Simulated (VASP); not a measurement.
# Mesh, vacuum, cutoff and functional for a few sheets of MgI2, part 2 of 2

Wanted: the error that each setting leaves in the work function or ionisation potential of a few sheets of MgI2.

VASP 6.6.1, plane waves and PAW; the level of theory is named at each step.

So far, highest filled level below the vacuum (eV): step 2 (the base run, PBE) 6.30; step 11 (a lower cutoff, ENCUT 210, PBE) 6.30; step 12 (a lower cutoff, ENCUT 280, PBE) 6.30; step 13 (another smearing width, SIGMA 0.02, PBE) 6.30; step 15 (another level, functional LDA, disp none) 6.50.

### 17. Another level, functional RPBE, disp none (continued)

Against the base run its depth below the vacuum changes by -0.06 eV.

### 18. Another level, functional optB88-vdW, disp nonlocal

This step: optB88-vdW; plane waves and PAW (I, Mg) (VASP 6.6.1).

INCAR reads:

```
SYSTEM = MgI2
PREC = Normal
ENCUT = 350
EDIFF = 1E-06
NELM = 120
ISMEAR = 0
SIGMA = 0.05
LREAL = .FALSE.
ALGO = Normal
GGA = BO
AGGAC = 0
LUSE_VDW = .TRUE.
PARAM1 = 0.1833333333
PARAM2 = 0.22
LASPH = .TRUE.
NBANDS = 22
LORBIT = 11
LWAVE = .FALSE.
LCHARG = .FALSE.
KPAR = 4
IDIPOL = 3
LDIPOL = .TRUE.
DIPOL = 0.5 0.5 0.5
LVHAR = .TRUE.
LVACPOTAV = .TRUE.
```

POSCAR reads:

```
MgI2
1.0
    4.1400000000      0.0000000000      0.0000000000
   -2.0700000000      3.5853451720      0.0000000000
    0.0000000000      0.0000000000     25.3200000000
I Mg
4 2
Direct
    0.3333333330      0.6666666670      0.7037914690
    0.6666666670      0.3333333330      0.5679304900
    0.3333333330      0.6666666670      0.4320695100
    0.6666666670      0.3333333330      0.2962085310
    0.0000000000      0.0000000000      0.6358609790
    0.0000000000      0.0000000000      0.3641390210
```

KPOINTS reads:

```
Automatic mesh
0
Gamma
9 9 1
0 0 0
```

Potentials, in the order of the species: I and Mg (PBE family, release 64).

Launch:

```console
$ mpirun -np 4 vasp_std
```

The job ended after 74 s (4 MPI ranks of Intel Xeon 6975P-C (Granite Rapids), shared host; peak memory 2 GiB; 4.8 min of CPU time).

Against the base run its depth below the vacuum changes by +0.22 eV.

### 19. Another level, functional r2SCAN, disp none

This step: r2SCAN; plane waves and PAW (I, Mg) (VASP 6.6.1).

INCAR: that of step 18 with these lines changed.

```diff
@@ -9,7 +9,3 @@
 ALGO = Normal
-GGA = BO
-AGGAC = 0
-LUSE_VDW = .TRUE.
-PARAM1 = 0.1833333333
-PARAM2 = 0.22
+METAGGA = R2SCAN
 LASPH = .TRUE.
```

POSCAR is that of step 18.

KPOINTS is that of step 18.

Launch:

```console
$ mpirun -np 4 vasp_std
```

The job ended after 38 s (4 MPI ranks; peak memory 0.99 GiB; 2.4 min of CPU time).

Against the base run its depth below the vacuum changes by +0.33 eV.

### 20. Comparing the runs

Times are for 4 MPI ranks of Intel Xeon 6975P-C (Granite Rapids), shared host. Results by setting:

| no. | functional | highest filled level below the vacuum (eV) | time | memory (GiB) |
| --- | --- | --- | --- | --- |
| 1 | LDA | 6.503 | 12 s | 0.8 |
| 2 | PBEsol | 6.329 | 14 s | 0.94 |
| 3 | RPBE | 6.242 | 14 s | 0.94 |
| 4 | optB88-vdW | 6.526 | 74 s | 2.0 |
| 5 | r2SCAN | 6.631 | 38 s | 0.99 |

### 21. With spin orbit coupling

This step: PBE, spin-orbit coupling; plane waves and PAW (I, Mg) (VASP 6.6.1).

For heavy elements spin-orbit coupling shifts the highest filled levels.

INCAR: that of step 19 with these lines changed.

```diff
@@ -9,5 +9,9 @@
 ALGO = Normal
-METAGGA = R2SCAN
+GGA = PE
+LNONCOLLINEAR = .TRUE.
+MAGMOM = 0 0 0 0 0 0 0 0 0 0 0 0 0 0 0 0 0 0
+NBANDS = 44
+GGA_COMPAT = .FALSE.
 LASPH = .TRUE.
-NBANDS = 22
+LSORBIT = .TRUE.
 LORBIT = 11
```

POSCAR is that of step 19.

KPOINTS is that of step 19.

Launch:

```console
$ mpirun -np 4 vasp_ncl
```

It took 69 s on 4 MPI ranks; peak memory 2.2 GiB.

Numbers from this step:

- electronic cycles: 24
- free energy (TOTEN): -15.91 eV
- Fermi energy: -1.036 eV
- vacuum levels: 4.688, 4.688 eV
- ionisation potentials of the upper and lower face: 5.942, 5.942 eV
- electron affinities of the upper and lower face: 2.761, 2.761 eV
- highest filled level below the vacuum: 5.942 eV
- gap on the k-mesh: 3.182 eV
- least direct gap on the k-mesh: 3.452 eV

Against the base run its depth below the vacuum changes by -0.36 eV.

### 22. The ladder

Times are for 4 MPI ranks of Intel Xeon 6975P-C (Granite Rapids), shared host. The series side by side:

| no. | run | electronic cycles | bands | free energy (TOTEN) (eV) | pressure (GPa) | eigenvalues first band | time | memory (GiB) |
| --- | --- | --- | --- | --- | --- | --- | --- | --- |
| 1 | base run | 21 | 22 | -15.40 | 0.1968 | 5 | 15 s | 0.91 |
| 2 | series over the cutoff | 21 | 22 | -15.40 | 0.1662 | 5 | 9 s | 0.63 |
| 3 | series over the cutoff | 21 | 22 | -15.40 | 0.2042 | 5 | 11 s | 0.74 |
| 4 | series over the smearing | 21 | 22 | -15.40 | 0.1968 | 5 | 14 s | 0.95 |
| 5 | series over the smearing | 21 | 22 | -15.40 | 0.1968 | 5 | 13 s | 0.94 |
| 6 | with spin orbit coupling | 24 | 44 | -15.91 | 0.2400 | 21 | 69 s | 2.2 |

### 23. All runs together

This step: slab, study of settings, base PBE; plane waves and PAW (VASP 6.6.1).

No new run; the numbers come from the runs before.

Numbers from this step:

```yaml
highest_filled_level_below_the_vacuum: 6.302 eV
```

Energies of other functionals are not comparable and are left out. All runs:

| change from the base run | level below the vacuum (eV) | shift (eV) | energy change (meV/atom) | core seconds |
| --- | --- | --- | --- | --- |
| base | 6.302 | 0 | 0 | 60.8 |
| mesh 3 x 3 | 6.268 | -0.033 | 47.5 | 29.6 |
| mesh 6 x 6 | 6.301 | -0.001 | 0.4 | 52 |
| mesh 12 x 12 | 6.302 | 0 | 0 | 65.6 |
| vacuum 5 A | - | - | -0.7 | 28.8 |
| vacuum 8 A | - | - | 0.1 | 35.2 |
| vacuum 24 A | 6.302 | 0 | -0.1 | 79.2 |
| cutoff 210 eV | 6.3 | -0.002 | 1.3 | 36 |
| cutoff 280 eV | 6.301 | 0 | 0.1 | 44 |
| smearing 0.02 eV | 6.302 | 0 | 0 | 56.8 |
| smearing 0.4 eV | 6.302 | 0 | 0 | 51.2 |
| LDA | 6.503 | 0.201 | - | 46.4 |
| PBEsol | 6.329 | 0.027 | - | 55.2 |
| RPBE | 6.242 | -0.06 | - | 55.2 |
| optB88-vdW | 6.526 | 0.225 | - | 296 |
| r2SCAN | 6.631 | 0.33 | - | 152 |
| spin-orbit coupling | 5.942 | -0.359 | - | 276 |

### 24. Summary of results

```
highest filled level below the vacuum : 6.30 eV
```

**Reading.** The base run puts the highest filled level 6.30 eV below the vacuum at the upper face. Among the meshes tried the largest shift is -0.03 eV (mesh 3 x 3, at 0.49 times the cost). The vacuum widths shift it by about 0.01 eV or less. The lower cutoffs shift it by about 0.01 eV or less. The smearing widths shift it by about 0.01 eV or less. With vacuum 5 A and vacuum 8 A no flat vacuum forms, so no level is given there, and the line on vacuum widths holds for the others alone. The functionals span 0.39 eV, from RPBE to r2SCAN. The program warns that it found no field-free region at its default tolerance, also in runs whose level could not be checked against a flat part of the potential; that adds doubt to those levels. The thickness of the slab was not varied, and the small cell can't reconstruct. Costs come from a shared host, and the base run also writes a finer density of states, so small ratios mean little. All runs hold the atoms as cut and share one family of PAW data sets, so relaxation and each functional's own lattice are left out.

[Lines on the potential files, build, host, timing and source positions are cut from VASP's logs without a mark.]

[Logs are printed without paths, hosts, clocks, repeated set-up lines and the standing remarks that a program may print on its own settings, such as how far it seeks lower states.]

[Hosts, paths, dates, database ids (printed as entryN), source tags and the programs' standing remarks are cut or masked in the printed files.]

[Runs that stopped without an error message from VASP are left out.]

[In band tables of VASP the shares of atoms and orbitals are scaled to a sum of 1 inside the atoms' spheres.]
